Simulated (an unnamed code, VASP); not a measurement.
## Cross-check of SiC (Moissanite 6O SiC) between VASP and the unnamed code

One calculation is typed for both programs; each brings its own data sets. How far apart do they land? The cell is taken from a series of runs on this material, whose earlier steps may have relaxed, scaled, displaced or heated it; both programs get it as it stands.

Main program and level: unnamed code; plane waves, with VASP 6.6.1 beside it; PBE, LDA and r2SCAN.

### 1. The starting structure

The structure is orthorhombic, space group Cmc2_1 (No. 36). The conventional cell has a = 3.078 Å, b = 5.335 Å, c = 15.122 Å, α = 90.00°, β = 90.00°, γ = 90.00°. Nearest to Si lie 4 C at 1.87 to 1.92 Å. Si has 4 C at 1.87 to 1.91 Å nearest. Nearest to C lie 4 Si at 1.87 to 1.91 Å. C has 4 Si at 1.87 to 1.92 Å nearest. Nearest to C lie 4 Si at 1.87 to 1.92 Å. Farther neighbours are not listed.

Coordinates:

```cif
data_structure
_symmetry_space_group_name_H-M 'P 1'
_symmetry_Int_Tables_number 1
_cell_length_a 3.0796
_cell_length_b 3.0796
_cell_length_c 15.1219
_cell_angle_alpha 90.000
_cell_angle_beta 90.000
_cell_angle_gamma 120.038
_cell_volume 124.15
loop_
_atom_site_label
_atom_site_type_symbol
_atom_site_fract_x
_atom_site_fract_y
_atom_site_fract_z
_atom_site_occupancy
Si1 Si 0.16430 0.83570 0.80876 1
Si2 Si 0.83570 0.16430 0.30876 1
Si3 Si 0.49930 0.50070 0.97590 1
Si4 Si 0.50070 0.49930 0.47590 1
Si5 Si 0.83270 0.16730 0.64200 1
Si6 Si 0.16730 0.83270 0.14200 1
C7 C 0.17100 0.82900 0.68320 1
C8 C 0.82900 0.17100 0.18320 1
C9 C 0.84000 0.16000 0.51830 1
C10 C 0.16000 0.84000 0.01830 1
C11 C 0.50400 0.49600 0.84970 1
C12 C 0.49600 0.50400 0.34970 1
```

### 2. VASP: single point, PBE

A single point takes one fixed geometry, so differences don't come from the geometry; what else differs is listed under the comparison.

Lines of VASP's logs that name or quote its potential files are left out.

Input file INCAR:

```
SYSTEM = SiC
PREC = Accurate
ENCUT = 520
EDIFF = 1E-06
NELM = 120
ISMEAR = 0
SIGMA = 0.01
LREAL = .FALSE.
ALGO = Normal
GGA = PE
NBANDS = 36
LORBIT = 11
LWAVE = .FALSE.
LCHARG = .FALSE.
ISIF = 2
LASPH = .TRUE.
GGA_COMPAT = .FALSE.
EFERMI = MIDGAP
KPAR = 2
```

Input file POSCAR:

```
SiC
1.0
    1.5389000000     -2.6675000000      0.0000000000
    1.5389000000      2.6675000000      0.0000000000
    0.0000000000      0.0000000000     15.1219000000
Si C
6 6
Direct
    0.1643000000      0.8357000000      0.8087600000
    0.8357000000      0.1643000000      0.3087600000
    0.4993000000      0.5007000000      0.9759000000
    0.5007000000      0.4993000000      0.4759000000
    0.8327000000      0.1673000000      0.6420000000
    0.1673000000      0.8327000000      0.1420000000
    0.1710000000      0.8290000000      0.6832000000
    0.8290000000      0.1710000000      0.1832000000
    0.8400000000      0.1600000000      0.5183000000
    0.1600000000      0.8400000000      0.0183000000
    0.5040000000      0.4960000000      0.8497000000
    0.4960000000      0.5040000000      0.3497000000
```

Input file KPOINTS:

```
Automatic mesh
0
Gamma
8 8 2
0 0 0
```

The projector-augmented-wave data sets are Si and C (PBE family, release 64).

The run is started by

```sh
$ mpirun -np 2 vasp_std
```

Numbers of over 12 decimals in the logs are rounded to 6 here.

The log of the run:

```text
[banner, memory and clock lines left out]
running    2 mpi-ranks, on    1 nodes
 distrk:  each k-point on    1 cores,    2 groups
 distr:  one band on    1 cores,    1 groups

 POSCAR found type information on POSCAR SiC
 POSCAR found :  2 types and      12 ions
 LDA part: xc-table for (Slater+PW92), standard interpolation
 POSCAR, INCAR and KPOINTS ok, starting setup
 FFT: planning ... GRIDC
 FFT: planning ... GRID_SOFT
 FFT: planning ... GRID
 WAVECAR not read
 entering main loop
       N       E                     dE             d eps       ncg     rms          rms(c)
DAV:   1     0.120331293300E+03    0.12033E+03   -0.21688E+04  3024   0.120E+03
DAV:   2    -0.898016396903E+02   -0.21013E+03   -0.19744E+03  3896   0.209E+02
DAV:   3    -0.101261850498E+03   -0.11460E+02   -0.11379E+02  3956   0.463E+01
DAV:   4    -0.101434799137E+03   -0.17295E+00   -0.17261E+00  3928   0.652E+00
DAV:   5    -0.101438486385E+03   -0.36872E-02   -0.36843E-02  3816   0.906E-01    0.216E+01
DAV:   6    -0.905786239050E+02    0.10860E+02   -0.31900E+01  3716   0.209E+01    0.966E+00
DAV:   7    -0.903329520174E+02    0.24567E+00   -0.32624E+00  4004   0.686E+00    0.414E+00
DAV:   8    -0.902879266408E+02    0.45025E-01   -0.20036E-01  3664   0.180E+00    0.129E+00
DAV:   9    -0.902833320923E+02    0.45945E-02   -0.28891E-02  3772   0.787E-01    0.183E-01
DAV:  10    -0.902840237191E+02   -0.69163E-03   -0.23053E-03  3816   0.207E-01    0.955E-02
DAV:  11    -0.902841664137E+02   -0.14269E-03   -0.30409E-04  3548   0.952E-02    0.193E-02
DAV:  12    -0.902841678162E+02   -0.14025E-05   -0.12214E-05  3944   0.159E-02    0.819E-03
DAV:  13    -0.902841692042E+02   -0.13881E-05   -0.13787E-06  2544   0.578E-03    0.264E-03
DAV:  14    -0.902841697398E+02   -0.53560E-06   -0.28834E-07  2128   0.235E-03
   1 F= -.90284170E+02 E0= -.90284170E+02  d E =0.000000E+00
```

Parts of OUTCAR (step 2):

```text
ion  position               nearest neighbor table
   1  0.164  0.836  0.809-  11 1.87  11 1.87   7 1.90  11 1.92   5 3.08   3 3.09   3 3.09   5 3.09
                             5 3.09   3 3.10
   2  0.836  0.164  0.309-  12 1.87  12 1.87   8 1.90  12 1.92   6 3.08   4 3.09   4 3.09   6 3.09
                             6 3.09   4 3.10
   3  0.499  0.501  0.976-  10 1.87  10 1.87  11 1.91  10 1.92   6 3.07   6 3.08   6 3.08   1 3.09
                             1 3.09   1 3.10
   4  0.501  0.499  0.476-   9 1.87   9 1.87  12 1.91   9 1.92   5 3.07   5 3.08   5 3.08   2 3.09
                             2 3.09   2 3.10
   5  0.833  0.167  0.642-   7 1.87   7 1.87   9 1.87   7 1.91   4 3.07   4 3.08   4 3.08   1 3.08
                             1 3.09   1 3.09
   6  0.167  0.833  0.142-   8 1.87   8 1.87  10 1.87   8 1.91   3 3.07   3 3.08   3 3.08   2 3.08
                             2 3.09   2 3.09
   7  0.171  0.829  0.683-   5 1.87   5 1.87   1 1.90   5 1.91
   8  0.829  0.171  0.183-   6 1.87   6 1.87   2 1.90   6 1.91
   9  0.840  0.160  0.518-   5 1.87   4 1.87   4 1.87   4 1.92
  10  0.160  0.840  0.018-   6 1.87   3 1.87   3 1.87   3 1.92
  11  0.504  0.496  0.850-   1 1.87   1 1.87   3 1.91   1 1.92
  12  0.496  0.504  0.350-   2 1.87   2 1.87   4 1.91   2 1.92

  LATTYP: Found a base centered orthorhombic cell.
 ALAT       =     3.0778000000
 B/A-ratio  =     1.7333809864
 C/A-ratio  =     4.9132172331

 Subroutine GETGRP returns: Found  4 space group operations
 (whereof  2 operations were pure point group operations)

The static configuration has the point symmetry C_1h.
 The point group associated with its full space group is C_2v.

 Found     42 irreducible k-points:

   k-points           NKPTS =     42   k-points in BZ     NKDIM =     42   number of bands    NBANDS=     36

   dimension x,y,z NGX =    24 NGY =   24 NGZ =  112
   dimension x,y,z NGXF=    48 NGYF=   48 NGZF=  224

   ENCUT  =  520.0 eV  38.22 Ry    6.18 a.u.   5.73  5.73 28.12*2*pi/ulx,y,z

   NELECT =      48.0000    total number of electrons

 k-points in reciprocal lattice and weights: Automatic mesh
   0.00000000  0.00000000  0.00000000       0.008
   0.12500000  0.00000000  0.00000000       0.031
   0.25000000  0.00000000  0.00000000       0.031
   0.37500000  0.00000000  0.00000000       0.031
   0.50000000  0.00000000  0.00000000       0.016
   0.12500000  0.12500000  0.00000000       0.016
   0.25000000  0.12500000  0.00000000       0.031
   0.37500000  0.12500000  0.00000000       0.031
   0.50000000  0.12500000  0.00000000       0.031
[...]
-0.37500000  0.37500000  0.50000000       0.016
   0.50000000  0.50000000  0.50000000       0.008

 average (electrostatic) potential at core
       1 -80.3570       2 -80.3570       3 -80.4609       4 -80.4609       5 -80.3138
       6 -80.3138       7 -44.7290       8 -44.7290       9 -44.8411      10 -44.8411
      11 -44.7811      12 -44.7811

 E-fermi :   9.1942

 k-point     1 :       0.0000    0.0000    0.0000
  band No.  band energies     occupation
    ...
     20       7.8852      2.00000
     21       7.9294      2.00000
     22       8.0408      2.00000
     23       8.1461      2.00000
     24       8.2559      2.00000
     25      13.3397      0.00000
     26      13.4969      0.00000
     27      13.9377      0.00000
     28      14.4437      0.00000
     29      14.4576      0.00000
    ...

 k-point     2 :       0.1250    0.0000    0.0000
  band No.  band energies     occupation
    ...
     20       7.1866      2.00000
     21       7.6315      2.00000
     22       7.6351      2.00000
     23       7.9655      2.00000
     24       8.0965      2.00000
     25      13.4172      0.00000
     26      13.7460      0.00000
     27      13.8330      0.00000
     28      14.4000      0.00000
     29      14.6708      0.00000
    ...

 k-point     3 :       0.2500    0.0000    0.0000
  band No.  band energies     occupation
    ...
     20       6.5093      2.00000
     21       7.0453      2.00000
     22       7.0812      2.00000
     23       7.4616      2.00000
     24       7.6798      2.00000
     25      11.8456      0.00000
     26      12.0844      0.00000
     27      12.5502      0.00000
     28      13.1458      0.00000
     29      13.9198      0.00000
    ...

  Total        4.2517598      1.2597168      2.1991081      0.0000000      0.0000000      0.0000000
  in kB       54.8691355     16.2566972     28.3795808      0.0000000      0.0000000      0.0000000
  external PRESSURE =      33.1684712 kB  Pullay stress =       0.0000000 kB

  energy-cutoff  :      520.00
  volume of cell :      124.15
      direct lattice vectors                 reciprocal lattice vectors
     1.538900000 -2.667500000  0.000000000     0.324907401 -0.187441425  0.000000000
     1.538900000  2.667500000  0.000000000     0.324907401  0.187441425  0.000000000
     0.000000000  0.000000000 15.121900000     0.000000000  0.000000000  0.066129256

 POSITION                                       TOTAL-FORCE (eV/Angst)
 -----------------------------------------------------------------------------------
      1.53890      1.79096     12.22999         0.000000     -0.652248     -0.217625
      1.53890     -1.79096      4.66904         0.000000      0.652248     -0.217625
      1.53890      0.00373     14.75746         0.000000      0.446797     -0.106003
      1.53890     -0.00373      7.19651         0.000000     -0.446797     -0.106003
      1.53890     -1.77495      9.70826         0.000000     -0.511488      0.223286
      1.53890      1.77495      2.14731         0.000000      0.511488      0.223286
      1.53890      1.75522     10.33128         0.000000      0.522613      0.217383
      1.53890     -1.75522      2.77033         0.000000     -0.522613      0.217383
      1.53890     -1.81390      7.83768         0.000000      0.597503     -0.413190
      1.53890      1.81390      0.27673         0.000000     -0.597503     -0.413190
      1.53890     -0.02134     12.84908         0.000000      0.611790      0.296149
      1.53890      0.02134      5.28813         0.000000     -0.611790      0.296149
 -----------------------------------------------------------------------------------
    total drift:                                0.000000     -0.000000     -0.000033

  FREE ENERGIE OF THE ION-ELECTRON SYSTEM (eV)
  ---------------------------------------------------
  free  energy   TOTEN  =       -90.2841697398 eV

  energy  without entropy=      -90.2841697398  energy(sigma->0) =      -90.28416974

 total charge
# of ion       s       p       d       tot
------------------------------------------
    1        0.708   0.969   0.000   1.677
    2        0.708   0.969   0.000   1.677
    3        0.707   0.965   0.000   1.672
    4        0.707   0.965   0.000   1.672
    5        0.708   0.979   0.000   1.687
    6        0.708   0.979   0.000   1.687
    7        0.837   1.709   0.000   2.546
    8        0.837   1.709   0.000   2.546
    9        0.838   1.711   0.000   2.550
   10        0.838   1.711   0.000   2.550
   11        0.838   1.708   0.000   2.545
   12        0.838   1.708   0.000   2.545
--------------------------------------------------
tot          9.274  16.081   0.000  25.356

[... 3 further parts left out ...]
```

The run ends at a pressure of 3.32 GPa, with forces up to 0.73 eV/Å.

### 3. The unnamed code: single point, PBE

The unnamed code runs on its default PAW (the set named soft_2) files.

The same cell, functional and mesh now go to the unnamed code, which takes its cutoff from its data sets.

Input file input.yaml:

```yaml
crystal:
  lattice:
    - [1.5389, -2.6675, 0.0]
    - [1.5389, 2.6675, 0.0]
    - [0.0, 0.0, 15.1219]
  atoms:
    - { symbol: Si, position: [0.1643, 0.8357, 0.80876] }
    - { symbol: Si, position: [0.8357, 0.1643, 0.30876] }
    - { symbol: Si, position: [0.4993, 0.5007, 0.9759] }
    - { symbol: Si, position: [0.5007, 0.4993, 0.4759] }
    - { symbol: Si, position: [0.8327, 0.1673, 0.642] }
    - { symbol: Si, position: [0.1673, 0.8327, 0.142] }
    - { symbol: C, position: [0.171, 0.829, 0.6832] }
    - { symbol: C, position: [0.829, 0.171, 0.1832] }
    - { symbol: C, position: [0.84, 0.16, 0.5183] }
    - { symbol: C, position: [0.16, 0.84, 0.0183] }
    - { symbol: C, position: [0.504, 0.496, 0.8497] }
    - { symbol: C, position: [0.496, 0.504, 0.3497] }
kpoints:
  mp_grid: { grid: [8, 8, 2] }
scf:
  occupations: { method: fixed }
hamiltonian:
  xc: pbe
  pseudopotentials: { kind: paw }
output:
  optics:
    e_range: [0, 14]
    de: 0.05
    sigma: 0.15
    nscf_kmesh: { grid: [8, 8, 2] }
    bands: { spectra_wanted_up_to: 14 }
```

The run is started by

```sh
$ dft run input.yaml --threads 4 --pin off --max-ram 8192MiB --backend cpu --events-out ev --progress --plain --runs-dir out
```

The log of the run:

```text
Engine: dft, aarch64-unknown-linux-gnu
Pseudopotentials: kind: paw
Pseudopotential: Si, paw, valence charge 4, recommended cutoff 420 eV (normal), Si.paw
Pseudopotential: C, paw, valence charge 4, recommended cutoff 420 eV (normal), C.paw
Functional definition: PBE
  parameter kappa = 0.804
  parameter beta = 0.066725
  exchange = pbe_x(kappa = kappa, mu = beta*pi^2/3)
  correlation = pbe_c(beta = beta)
Crystal: 12 atoms, lattice volume = 124.151 Å³
Basis set: ecut = 420 eV, 2415 PW (Γ)
Bands: 36, of which v1, the nominal top of the filled ones, is band 24 counted from 1 (23 counted from 0)
Symmetry: 4 space group operations
Space group: Cmc21 (ITA 36), of the structure as read, at distance tolerance 5.0e-5 Å
k-points: 42 of 128
Non-local potential: Si, projectors of the file, l = 0: 2, l = 1: 2, l = 2: 2
Non-local potential: C, projectors of the file, l = 0: 2, l = 1: 2, l = 2: 1
PAW form: soft (Blöchl's): semilocal exchange-correlation on the pseudo side does not see the compensation charge
PAW one-centre angular grid: Si, 110 points (default); XC on 64 Gauss nodes
PAW one-centre angular grid: C, 110 points (default); XC on 64 Gauss nodes
Initial density: superposition of atomic densities (neutral atoms: chi_scale 0, normalization atom), corrected by the library's trained network
Initial wavefunctions: pseudopotential atomic-orbital guess
Functional: x = pbe(κ = 0.804, μ = 0.219515), c = pbe(β = 0.066725)
SCF iter   1: F=—  HF=-5322.879709 eV  |F-HF|=—  |Δ(HF+E_count)|=         —  Δρ=2.58e-3  dr2=8.53e-3  ethr=1.77e-3  ⟨swp⟩=4.8  Hψ=6176  notcnv=0  defer=407
preconditioner: auto → none  [insulator: Δε(μ)=1.853 eV  Ē_g=11.958 eV  n_scr=10 (ndim 8)  ℏωp=23.1 eV  f_vac=0.000  ε∞_Penn≈4.7]
SCF iter   2: F=—  HF=-5322.879464 eV  |F-HF|=—  |Δ(HF+E_count)|=   2.45e-4  Δρ=9.30e-4  dr2=6.94e-4  ethr=1.78e-5  ⟨swp⟩=2.2  Hψ=2829  notcnv=0  defer=420
SCF iter   3: F=—  HF=-5322.879599 eV  |F-HF|=—  |Δ(HF+E_count)|=   1.35e-4  Δρ=4.19e-4  dr2=1.45e-4  ethr=1.45e-6  ⟨swp⟩=2.0  Hψ=2121  notcnv=0  defer=420
SCF iter   4: F=—  HF=-5322.879734 eV  |F-HF|=—  |Δ(HF+E_count)|=   1.35e-4  Δρ=2.34e-4  dr2=1.45e-4  ethr=3.02e-7  ⟨swp⟩=2.1  Hψ=2094  notcnv=0  defer=387
SCF iter   5: F=—  HF=-5322.879731 eV  |F-HF|=—  |Δ(HF+E_count)|=   2.96e-6  Δρ=5.09e-5  dr2=1.68e-6  ethr=3.01e-7  ⟨swp⟩=2.0  Hψ=1785  notcnv=0  defer=329
SCF iter   6: F=—  HF=-5322.879736 eV  |F-HF|=—  |Δ(HF+E_count)|=   4.68e-6  Δρ=1.13e-5  dr2=2.61e-7  ethr=3.50e-9  ⟨swp⟩=2.0  Hψ=2204  notcnv=0  defer=297
SCF iter   7: F=—  HF=-5322.879736 eV  |F-HF|=—  |Δ(HF+E_count)|=   1.06e-7  Δρ=5.35e-6  dr2=7.34e-8  ethr=5.44e-10  ⟨swp⟩=2.0  Hψ=1971  notcnv=0  defer=297
SCF iter   8: F=—  HF=-5322.879736 eV  |F-HF|=—  |Δ(HF+E_count)|=   2.45e-9  Δρ=2.04e-6  dr2=3.21e-9  ethr=1.53e-10  ⟨swp⟩=2.0  Hψ=1761  notcnv=0  defer=297
SCF iter   9: F=—  HF=-5322.879736 eV  |F-HF|=—  |Δ(HF+E_count)|=   3.86e-9  Δρ=6.89e-7  dr2=3.96e-10  ethr=6.70e-12  ⟨swp⟩=2.0  Hψ=2125  notcnv=0  defer=297
SCF iter  10: F=—  HF=-5322.879736 eV  |F-HF|=—  |Δ(HF+E_count)|=  6.51e-10  Δρ=1.27e-7  dr2=1.32e-11  ethr=1.00e-12  ⟨swp⟩=2.0  Hψ=2207  notcnv=0  defer=297
SCF iter  11: F=-5322.879736 eV  HF=-5322.879736 eV  |F-HF|=0.00e0  |Δ(HF+E_count)|=  2.36e-11  Δρ=3.41e-8  dr2=1.27e-12  ethr=1.00e-12  ⟨swp⟩=10.8  Hψ=6867  notcnv=0
SCF 1 converged in 11 iterations: F = -5322.879736 eV  dr2 = 1.27e-12
  greatest PAW one-centre occupation: 0.646 electrons in one spin orbital (limit 2), on the C atom at site 9 (counted from 0), in its partial waves of l = 0
NSCF: frozen V_eff on 42 k-points
NSCF: frozen V_eff on 1 k-points
[...]
output.optics: what the bands over the 73 summed would add to eps1, eps2 and the energy-loss function is held between a lower and an upper bound (6 Lanczos steps). eps1, eps2 and their loss function (loss_summed_bands) are given on every row as the summed bands alone make them. Along an axis, on a row where the two bounds hold the loss function to about 1 % of the greater of itself and 0.5 % of |1/eps|, its cell (loss_completed) is given, with the completed eps1 and eps2 that it is formed of (a cell that is left empty reads nan in the table and null in the record). The two bounds hold it so along every axis on all 281 rows up to 14.000 eV. [rest of the remark cut]
SCF converged after 11 iterations
Free energy (F): -5322.879736 eV
Harris-Foulkes:  -5322.879736 eV  (|F-HF|=0.00e0)
Internal energy: -5322.879736 eV  (E = F + TS)
E sigma→0 (E₀):  -5322.879736 eV
Fermi energy:    9.628523 eV
--- Per-component energies (eV) ---
  E_band       = 172.106303
  E_kinetic    = 814.445798
  E_local      = -628.512145  (includes V_loc(G=0)·N_el)
  E_nonlocal   = 311.121152
  E_hartree    = 193.319499
  E_xc         = -633.089491
  E_vxc        = -656.312958  (∫ρ·V_xc dr)
  E_paw        = -3672.534784  (= ΣΔE_a)
  E_vpaw       = -55.274615  (= ΣTr[D̂ρ^β])
  E_aug_tail   = 0.000075  (compensation charges beyond the density's cutoff)
  E_ewald      = -1707.629840
  E_smearing   = -0.000000  (= −TS)
  E_closure    = 0.000000  (closes the sum)
  Σ components = -5322.879736   (vs F -5322.879736, Δ=0.00e0)
--- Band table (eV; the first three rows and the last of 42) ---
  k-point 0: bands = [... 20 lower, 9.3016, 9.4131, 9.5193, 9.6285, 14.7064, 14.8629, 15.3048, 15.7976, ... 8 higher]
  k-point 1: bands = [... 20 lower, 9.3166, 9.3166, 9.5361, 9.5361, 14.7699, 14.7699, 15.5288, 15.5288, ... 8 higher]
  k-point 2: bands = [... 20 lower, 9.0045, 9.0075, 9.3386, 9.4693, 14.7890, 15.1172, 15.2049, 15.7705, ... 8 higher]
  k-point 41: bands = [... 20 lower, 7.8228, 7.8228, 8.1397, 8.1397, 11.5807, 11.5807, 12.9206, 12.9206, ... 8 higher]
```

Run time: 1.9 min. Hardware: 4 threads of Arm Neoverse V1, shared host; peak memory 1.7 GiB.

The column dr2 measures how far the density is from self-consistency, as an energy; F and HF (Harris–Foulkes) agree once it is small.

### 4. Side by side

Known differences besides the potentials themselves: fixed occupations in the unnamed code, narrow Gaussian smearing in VASP; the cutoff is 420 eV in the unnamed code and 520 eV in VASP. Total energies have different zeros and are not compared.

The two programs side by side:

```
              quantity  unnamed  VASP  difference
gap on the k mesh (eV)   1.878  1.877      +0.002
```

A gap on the mesh is an upper bound, since the band edges may lie between its points.

### 5. The unnamed code: single point, LDA

With cell and atoms fixed, the geometry can't cause a difference; cores, projectors, grids and the points listed under the comparison can.

The cell is taken from a series of runs on this material, whose earlier steps may have relaxed, scaled, displaced or heated it; both programs get it as it stands.

Edit input.yaml of step 3 so:

```diff
@@ -23,3 +23,3 @@
 hamiltonian:
-  xc: pbe
+  xc: lda
   pseudopotentials: { kind: paw }
```

The log of the run:

```text
[...]
Crystal: 12 atoms, lattice volume = 124.151 Å³
Basis set: ecut = 420 eV, 2415 PW (Γ)
Bands: 36, of which v1, the nominal top of the filled ones, is band 24 counted from 1 (23 counted from 0)
Symmetry: 4 space group operations
[...]
k-points: 42 of 128
[...]
--- Band table (eV; the first three rows and the last of 42) ---
  k-point 0: bands = [... 20 lower, 9.0639, 9.1767, 9.2820, 9.3919, 14.4243, 14.5799, 15.0191, 15.5479, ... 8 higher]
  k-point 1: bands = [... 20 lower, 9.0798, 9.0798, 9.2992, 9.2992, 14.4871, 14.4871, 15.2434, 15.2434, ... 8 higher]
  k-point 2: bands = [... 20 lower, 8.7665, 8.7686, 9.1008, 9.2324, 14.4740, 14.7949, 14.8890, 15.4494, ... 8 higher]
  k-point 41: bands = [... 20 lower, 7.5831, 7.5831, 7.9005, 7.9005, 11.2934, 11.2934, 12.6015, 12.6015, ... 8 higher]
[key lines of the parts left out:]
SCF converged after 11 iterations
Free energy (F): -5113.112590 eV
Fermi energy:    9.391939 eV
```

Wall time 1.9 min (4 threads of Arm Neoverse V1, shared host); peak memory 1.7 GiB.

[end of part 1 of 2]

[Lines on the potential files, build, host, timing and source positions are cut from VASP's logs without a mark.]

[Logs are printed without paths, hosts, clocks, repeated set-up lines and the standing remarks that a program may print on its own settings, such as how far it seeks lower states.]

[Hosts, paths, dates, database ids (printed as entryN), source tags and the programs' standing remarks are cut or masked in the printed files.]

[VASP runs that did not converge can be left out without a line of their own.]
